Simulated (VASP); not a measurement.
A run of VASP 6.6.1 is set up as follows.

Contents of INCAR:

```
ALGO     = Normal         # electronic algorithm
EDIFF    = 1E-7           # SCF threshold, eV
ENCUT    = 520            # plane-wave cutoff, eV
GGA      = PS             # functional
ISIF     = 2              # what is computed and relaxed
ISMEAR   = -1             # smearing method
LASPH    = T              # aspherical terms in the spheres
LCHARG   = F              # write CHGCAR
LREAL    = F              # projectors in reciprocal space
LWAVE    = F              # write WAVECAR
NBANDS   = 29             # bands
NELM     = 80             # most SCF steps
PREC     = Accurate       # precision mode
SIGMA    = 0.05           # smearing width, eV
```

The input KPOINTS:

```
k-points
0
Gamma
  6 6 6
```

Contents of POSCAR:

```
ZnPt3
1.0
    3.8741798935      0.0000000000      0.0000000000
    0.0000000000      3.8741798935      0.0000000000
    0.0000000000      0.0000000000      3.8741798935
Zn Pt
1 3
Direct
    0.0000000000      0.0000000000      0.0000000000
    0.0000000000      0.5000000000      0.5000000000
    0.5000000000      0.0000000000      0.5000000000
    0.5000000000      0.5000000000      0.0000000000
```

Potentials or basis: VASP PAW PBE potentials, release 64 (Zn, Pt).

Launch:

```bash
$ cat potpaw_PBE.64/Zn/POTCAR potpaw_PBE.64/Pt/POTCAR > POTCAR
$ mpirun -np 1 vasp_std > vasp.out
```

**Question.** What does it give for the band gap on the k mesh?

**Answer.** None (metal or under the smearing width).

**Question.** Estimate the pressure.

**Answer.** 0.0 GPa.

Caveat: the PAW data sets were made with another functional, which shifts forces and pressure a little. The run has no spin-orbit coupling, so splittings on Pt are missing.

Timing: the PBEsol single point behind this (4 atoms in its input) took 36 s on one MPI rank of Intel Xeon Platinum 8259CL (Skylake/Cascade Lake). The host was shared with other jobs, which can slow a run.
